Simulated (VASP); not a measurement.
# Pt3Pb (Pm-3m) in VASP: electric field gradients with r2SCAN+U

Aim: the electric field gradients of Pt3Pb with r2SCAN+U.

Program: VASP 6.6.1. These are calculated values, not measurements. Logs are shortened: lines on timing, memory, paths and dates and some standing lists are left out, and cuts for length are marked.

## (1) The cell of the first run

Symmetry: Pm-3m, No. 221, cubic system. The conventional cell has a = 4.100 Å, b = 4.100 Å, c = 4.100 Å, α = 90.00°, β = 90.00°, γ = 90.00°. Within 3.8 Å of Pt (site symmetry 4/mmm) lie 8 Pt at 2.90 Å and 4 Pb at 2.90 Å. Within 3.8 Å of Pb (site symmetry m-3m) lie 12 Pt at 2.90 Å.

## (2) Electric field gradients, r2SCAN+U

Input file POSCAR:

```
Pt3Pb
1.0
    4.0997338400      0.0000000000      0.0000000000
    0.0000000000      4.0997338400      0.0000000000
    0.0000000000      0.0000000000      4.0997338400
Pt Pb
3 1
Direct
    0.5000000000      0.0000000000      0.5000000000
    0.0000000000      0.5000000000      0.5000000000
    0.5000000000      0.5000000000      0.0000000000
    0.0000000000      0.0000000000      0.0000000000
```

Input file INCAR.step1:

```
ALGO = Normal ; EDIFF = 1E-4
ENCUT = 520 ; GGA = PE
ISMEAR = -1 ; LASPH = True
LCHARG = False ; LDAU = True
LDAUJ = 0 0 ; LDAUL = 2 -1
LDAUTYPE = 2 ; LDAUU = 3 0
LMAXMIX = 4 ; LREAL = False
LWAVE = True ; NBANDS = 30
NELM = 150 ; PREC = Accurate
SIGMA = 0.05
```

Input file INCAR.step2:

```
ALGO = Normal ; EDIFF = 1E-8
ENCUT = 520 ; ISIF = 2
ISMEAR = -1 ; ISTART = 1
LASPH = True ; LCHARG = False
LDAU = True ; LDAUJ = 0 0
LDAUL = 2 -1 ; LDAUPRINT = 1
LDAUTYPE = 2 ; LDAUU = 3 0
LEFG = True ; LMAXMIX = 4
LMIXTAU = True ; LREAL = False
LWAVE = False ; METAGGA = R2SCAN
NBANDS = 30 ; NELM = 150
PREC = Accurate ; SIGMA = 0.05
```

Input file KPOINTS:

```
k-points
0
Gamma
  9 9 9
```

Potentials or basis: VASP PAW PBE potentials, release 64 (Pt, Pb_d).

Run with:

```
> cat potpaw_PBE.64/Pt/POTCAR potpaw_PBE.64/Pb_d/POTCAR > POTCAR
> cp INCAR.step1 INCAR
> mpirun -np 1 vasp_std > vasp.out
> cp INCAR.step2 INCAR
> mpirun -np 1 vasp_std > vasp.out
```

OUTCAR:

```text
EDIFF = 1E-8
   ENCUT = 520
   ISIF = 2
   ISMEAR = -1
   ISTART = 1
   LASPH = True
   LREAL = False
   METAGGA = R2SCAN
   NELM = 150
   PREC = Accurate

 ion  position               nearest neighbor table
   1  0.500  0.000  0.500-   2 2.90   3 2.90   4 2.90   3 2.90   4 2.90   2 2.90   3 2.90   3 2.90
                             2 2.90   4 2.90   4 2.90   2 2.90
   2  0.000  0.500  0.500-   1 2.90   3 2.90   4 2.90   3 2.90   4 2.90   1 2.90   4 2.90   4 2.90
                             1 2.90   3 2.90   3 2.90   1 2.90
   3  0.500  0.500  0.000-   1 2.90   2 2.90   4 2.90   1 2.90   2 2.90   1 2.90   4 2.90   1 2.90
                             2 2.90   4 2.90   2 2.90   4 2.90
   4  0.000  0.000  0.000-   1 2.90   2 2.90   3 2.90   1 2.90   2 2.90   2 2.90   3 2.90   2 2.90
                             1 2.90   3 2.90   1 2.90   3 2.90

  LATTYP: Found a simple cubic cell.
 ALAT       =     4.0997338400

  Lattice vectors:

 A1 = (   4.0997338400,   0.0000000000,   0.0000000000)
 A2 = (   0.0000000000,   4.0997338400,   0.0000000000)
 A3 = (   0.0000000000,   0.0000000000,   4.0997338400)

Analysis of symmetry for initial positions (statically):
=====================================================================
 Subroutine PRICEL returns:
 Original cell was already a primitive cell.

 Routine SETGRP: Setting up the symmetry group for a
 simple cubic supercell.

 Subroutine GETGRP returns: Found 48 space group operations
 (whereof 48 operations were pure point group operations)
 out of a pool of 48 trial point group operations.

The static configuration has the point symmetry O_h .

Analysis of symmetry for dynamics (positions and initial velocities):
=====================================================================
 Subroutine PRICEL returns:
 Original cell was already a primitive cell.

 Routine SETGRP: Setting up the symmetry group for a
 simple cubic supercell.

 Subroutine GETGRP returns: Found 48 space group operations
 (whereof 48 operations were pure point group operations)
 out of a pool of 48 trial point group operations.

The dynamic configuration has the point symmetry O_h .

 Subroutine INISYM returns: Found 48 space group operations
 (whereof 48 operations are pure point group operations),
 and found     1 'primitive' translations

----------------------------------------------------------------------------------------

                                     Primitive cell

  volume of cell :      68.9076

  direct lattice vectors                    reciprocal lattice vectors
     4.099733840  0.000000000  0.000000000     0.243918273  0.000000000  0.000000000
     0.000000000  4.099733840  0.000000000     0.000000000  0.243918273  0.000000000
     0.000000000  0.000000000  4.099733840     0.000000000  0.000000000  0.243918273

  length of vectors
     4.099733840  4.099733840  4.099733840     0.243918273  0.243918273  0.243918273

  position of ions in fractional coordinates (direct lattice)
     0.500000000  0.000000000  0.500000000
     0.000000000  0.500000000  0.500000000
     0.500000000  0.500000000  0.000000000
     0.000000000  0.000000000  0.000000000

  ion indices of the primitive-cell ions
   primitive index   ion index
                 1           1
                 2           2
                 3           3
                 4           4

----------------------------------------------------------------------------------------

 KPOINTS: k-points

Automatic generation of k-mesh.
 Grid dimensions read from file:
 generate k-points for:    9    9    9

 Generating k-lattice:

  Cartesian coordinates                     Fractional coordinates (reciprocal lattice)
     0.027102030  0.000000000  0.000000000     0.111111111  0.000000000  0.000000000
     0.000000000  0.027102030  0.000000000     0.000000000  0.111111111  0.000000000
     0.000000000  0.000000000  0.027102030     0.000000000  0.000000000  0.111111111

  Length of vectors
[... 48 lines left out ...]
   ICHARG =      0    charge: 1-file 2-atom 10-const
   ISPIN  =      1    spin polarized calculation?
   LNONCOLLINEAR =      F non collinear calculations
   LSORBIT =      F    spin-orbit coupling
   LASPH  =      T    aspherical Exc in radial PAW
   ENCUT  =  520.0 eV  38.22 Ry    6.18 a.u.   7.62  7.62  7.62*2*pi/ulx,y,z
   NELM   =    150;   NELMIN=  2; NELMDL=  0     # of ELM steps
   EDIFF  = 0.1E-07   stopping-criterion for ELM
   LREAL  =      F    real-space projection
   EDIFFG = 0.1E-06   stopping-criterion for IOM
   NSW    =      0    number of steps for IOM
   IBRION =     -1    ionic relax: 0-MD 1-quasi-New 2-CG
   NFREE  =      0    steps in history (QN), initial steepest desc. (CG)
   ISIF   =      2    stress and relaxation
   ISYM   =      2    0-nonsym 1-usesym 2-fastsym
   POTIM  = 0.5000    time-step for ionic-motion
   TEBEG  =    0.0;   TEEND  =   0.0 temperature during run
   PSTRESS=    0.0 pullay stress
   NELECT =      44.0000    total number of electrons
   NUPDOWN=      -1.0000    fix difference up-down
   EMIN   =  10.00;   EMAX   =-10.00  energy-range for DOS
   EFERMI =   0.00;   METHOD = LEGACY
   ISMEAR =    -1;   SIGMA  =   0.05  broadening in eV -4-tet -1-fermi 0-gaus
   EFERMI_NEDOS =   21; number of points for ismear=-14 and -15
   IALGO  =     38    algorithm
   IMIX   =      4    mixing-type and parameters
     AMIX     =   0.40;   BMIX     =  1.00
     AMIX_MAG =   1.60;   BMIX_MAG =  1.00
  volume/ion in A,a.u.               =      17.23       116.25
  Fermi-wavevector in a.u.,A,eV,Ry     =   1.409733  2.664008 27.039482  1.987346
  Thomas-Fermi vector in A             =   2.531758
   LORBIT       =      0    0 simple, 1 ext, 2 COOP (PROOUT), +10 PAW based schemes
 LDA+U is selected, type is set to LDAUTYPE =  2
   angular momentum for each species LDAUL =     2   -1
   U (eV)           for each species LDAUU =   3.0  0.0
   J (eV)           for each species LDAUJ =   0.0  0.0
   METAGGA = R2SCAN    functional components
   LHFCALC =     F    Hartree Fock is set to
   AEXX    =    0.0000 exact exchange contribution
   IVDW    =     0    specifies the selected vdW correction
   LEPSILON=     F    determine dielectric tensor
   LRPA    =     F    only Hartree local field effects (RPA)
 non-spin polarized calculation
  energy-cutoff  :      520.00
  volume of cell :       68.91
 maximum number of plane-waves:      1875
   NGX = 15   NGY = 15   NGZ = 15

atom =   1  type =  1  l = 2

 onsite density matrix

spin component  1
[... 83 lines left out ...]
  o =  0.8171  v =  0.0000  0.2307 -0.0000 -0.9730 -0.0000  0.0000  0.0000  0.0000  0.0000  0.0000      0.0000  0.0000  0.0000  0.0000  0.0000  0.0000  0.0000  0.0000  0.0000  0.0000
  o =  0.8171  v =  0.0000  0.0000  0.0000  0.0000  0.0000  0.0000  0.2307 -0.0000 -0.9730 -0.0000      0.0000  0.0000  0.0000  0.0000  0.0000  0.0000  0.0000  0.0000  0.0000  0.0000
  o =  0.8171  v =  0.0000  0.9730 -0.0000  0.2307 -0.0000  0.0000  0.0000  0.0000  0.0000  0.0000      0.0000  0.0000  0.0000  0.0000  0.0000  0.0000  0.0000  0.0000  0.0000  0.0000
  o =  0.8171  v =  0.0000  0.0000  0.0000  0.0000  0.0000  0.0000  0.9730 -0.0000  0.2307 -0.0000      0.0000  0.0000  0.0000  0.0000  0.0000  0.0000  0.0000  0.0000  0.0000  0.0000
  o =  0.8629  v =  0.0000  0.0000  0.0000 -0.0000  1.0000  0.0000  0.0000  0.0000  0.0000  0.0000      0.0000  0.0000  0.0000  0.0000  0.0000  0.0000  0.0000  0.0000  0.0000  0.0000
  o =  0.8629  v =  0.0000  0.0000  0.0000  0.0000  0.0000  0.0000  0.0000  0.0000 -0.0000  1.0000      0.0000  0.0000  0.0000  0.0000  0.0000  0.0000  0.0000  0.0000  0.0000  0.0000
  o =  0.8690  v =  0.0000  0.0000  0.0000  0.0000  0.0000  1.0000  0.0000  0.0000  0.0000  0.0000      0.0000  0.0000  0.0000  0.0000  0.0000  0.0000  0.0000  0.0000  0.0000  0.0000
  o =  0.8690  v =  1.0000  0.0000  0.0000  0.0000  0.0000  0.0000  0.0000  0.0000  0.0000  0.0000      0.0000  0.0000  0.0000  0.0000  0.0000  0.0000  0.0000  0.0000  0.0000  0.0000
  o =  0.8903  v =  0.0000  0.0000  1.0000  0.0000 -0.0000  0.0000  0.0000  0.0000  0.0000  0.0000      0.0000  0.0000  0.0000  0.0000  0.0000  0.0000  0.0000  0.0000  0.0000  0.0000
  o =  0.8903  v =  0.0000  0.0000  0.0000  0.0000  0.0000  0.0000  0.0000  1.0000  0.0000 -0.0000      0.0000  0.0000  0.0000  0.0000  0.0000  0.0000  0.0000  0.0000  0.0000  0.0000

 number of electron      43.9999979 magnetization

 Free energy of the ion-electron system (eV)
  ---------------------------------------------------
  ext. energy  EPLUGINS =         0.00000000
  ---------------------------------------------------
  free energy    TOTEN  =      -205.13726252 eV

  energy without entropy =     -205.13012456  energy(sigma->0) =     -205.13369354

 E-fermi :  10.0607     XC(G=0): -13.7458

 val. band max:       10.0289972068   @ k =   0.4444   0.4444   0.4444
 cond. band min:      10.0962021125   @ k =   0.0000   0.0000   0.0000
 fundamental gap:      0.0672049057
 Fermi energy:        10.0607465842

 k-point     1 :       0.0000    0.0000    0.0000
  band No.  band energies     occupation
      1      -7.6726      2.00000
      2      -7.6726      2.00000
      3      -7.6325      2.00000
      4      -7.6325      2.00000
      5      -7.6325      2.00000
      6      -1.9323      2.00000
[... 781 lines left out ...]
     29      20.0899      0.00000
     30      20.6113      0.00000

 [... further k-points ...]

------------------------ aborting loop because EDIFF is reached ----------------------------------------

  FORCE on cell =-STRESS in cart. coord.  units (eV):
  Direction    XX          YY          ZZ          XY          YZ          ZX
  --------------------------------------------------------------------------------------
  -------------------------------------------------------------------------------------
  Total       -2.0133962     -2.0133962     -2.0133962     -0.0000000      0.0000000     -0.0000000
  in kB      -46.8136870    -46.8136870    -46.8136870     -0.0000000      0.0000000     -0.0000000
  external PRESSURE =     -46.8136870 kB  Pullay stress =       0.0000000 kB

 VOLUME and BASIS-vectors are now :
 -----------------------------------------------------------------------------
  energy-cutoff  :      520.00
  volume of cell :       68.91
      direct lattice vectors                 reciprocal lattice vectors
     4.099733840  0.000000000  0.000000000     0.243918273  0.000000000  0.000000000
     0.000000000  4.099733840  0.000000000     0.000000000  0.243918273  0.000000000
     0.000000000  0.000000000  4.099733840     0.000000000  0.000000000  0.243918273

 POSITION                                       TOTAL-FORCE (eV/Angst)
 -----------------------------------------------------------------------------------
      2.04987      0.00000      2.04987         0.000000      0.000000      0.000000
      0.00000      2.04987      2.04987         0.000000      0.000000      0.000000
      2.04987      2.04987      0.00000         0.000000      0.000000      0.000000
      0.00000      0.00000      0.00000         0.000000      0.000000      0.000000
 -----------------------------------------------------------------------------------
    total drift:                                0.000000      0.000000     -0.000000

  FREE ENERGIE OF THE ION-ELECTRON SYSTEM (eV)
  ---------------------------------------------------
  free  energy   TOTEN  =      -205.1372625224 eV

  energy  without entropy=     -205.1301245606  energy(sigma->0) =     -205.13369354

 Electric field gradients (V/A^2)
---------------------------------------------------------------------
 ion       V_xx      V_yy      V_zz      V_xy      V_xz      V_yz
---------------------------------------------------------------------
   1      62.160  -124.320    62.160     0.000     0.000     0.000
   2    -124.320    62.160    62.160     0.000     0.000     0.000
   3      62.160    62.160  -124.320     0.000     0.000     0.000
   4      -0.000    -0.000     0.000    -0.000     0.000    -0.000
---------------------------------------------------------------------

 Electric field gradients after diagonalization (V/A^2)
 (convention: |V_zz| > |V_xx| > |V_yy|)
----------------------------------------------------------------------
 ion       V_xx      V_yy      V_zz     asymmetry (V_yy - V_xx)/ V_zz
----------------------------------------------------------------------
   1      62.160    62.160  -124.320       0.000
   2      62.160    62.160  -124.320       0.000
   3      62.160    62.160  -124.320       0.000
   4      -0.000     0.000    -0.000      -1.777
----------------------------------------------------------------------

           NMR quadrupolar parameters

 Cq : quadrupolar parameter    Cq=e*Q*V_zz/h
 eta: asymmetry parameters     (V_yy - V_xx)/ V_zz
 Q  : nuclear electric quadrupole moment in mb (millibarn)
----------------------------------------------------------------------
 ion       Cq(MHz)       eta       Q (mb)
----------------------------------------------------------------------
   1      -0.301       0.000       1.000
   2      -0.301       0.000       1.000
   3      -0.301       0.000       1.000
   4      -0.000      -1.777       1.000
----------------------------------------------------------------------
```

Wall time 8.6 min (1 thread of AMD EPYC 7R43 (Zen 3), shared host); peak memory 0.18 GiB.

What came out:

- Free energy: -205.1373 eV
- Pressure: -4.7 GPa
- Band gap on the k mesh: zero (bands 22 and 23 overlap by 0.38 eV)
- Largest electric field gradient by atom: Pt -124.3; Pb -0.0 V/Å²

Levels at points of the mesh, in eV from the Fermi level:
```tsv
k point	band 19	band 20	band 21	band 22	band 23	band 24	band 25	band 26
(0.00, 0.00, 0.00)	-0.30	-0.30	-0.30	0.04	0.04	0.04	1.77	6.67
```

Electric field gradients, principal values (V/Å²):
```
atom   least  middle  greatest (by size)
1 Pt  62.160  62.160            -124.320
2 Pt  62.160  62.160            -124.320
3 Pt  62.160  62.160            -124.320
4 Pb   0.000   0.000               0.000
```

Eigenvalues of the final occupation matrices:
| site | spin | trace | eigenvalues |
| --- | --- | --- | --- |
| site 1 d | 1 | 4.26 | 0.82 0.82 0.86 0.87 0.89 |
| site 1 d | 2 | 4.26 | 0.82 0.82 0.86 0.87 0.89 |
| site 2 d | 1 | 4.26 | 0.82 0.82 0.86 0.87 0.89 |
| site 2 d | 2 | 4.26 | 0.82 0.82 0.86 0.87 0.89 |
| site 3 d | 1 | 4.26 | 0.82 0.82 0.86 0.87 0.89 |
| site 3 d | 2 | 4.26 | 0.82 0.82 0.86 0.87 0.89 |

Caveat: the cell stands under tension; without QUAD_EFG the Cq values of the log hold for a quadrupole moment of 1 mb, not for the nuclei; the PAW data sets were made with another functional, which shifts forces and pressure a little; spin-orbit coupling is left out, which moves the levels of the heavy elements; U without spin polarisation on a metal has little footing; the U is typed as a test and isn't derived for this compound.

The gap in the log of VASP goes by the Fermi energy; the results here count the filled bands.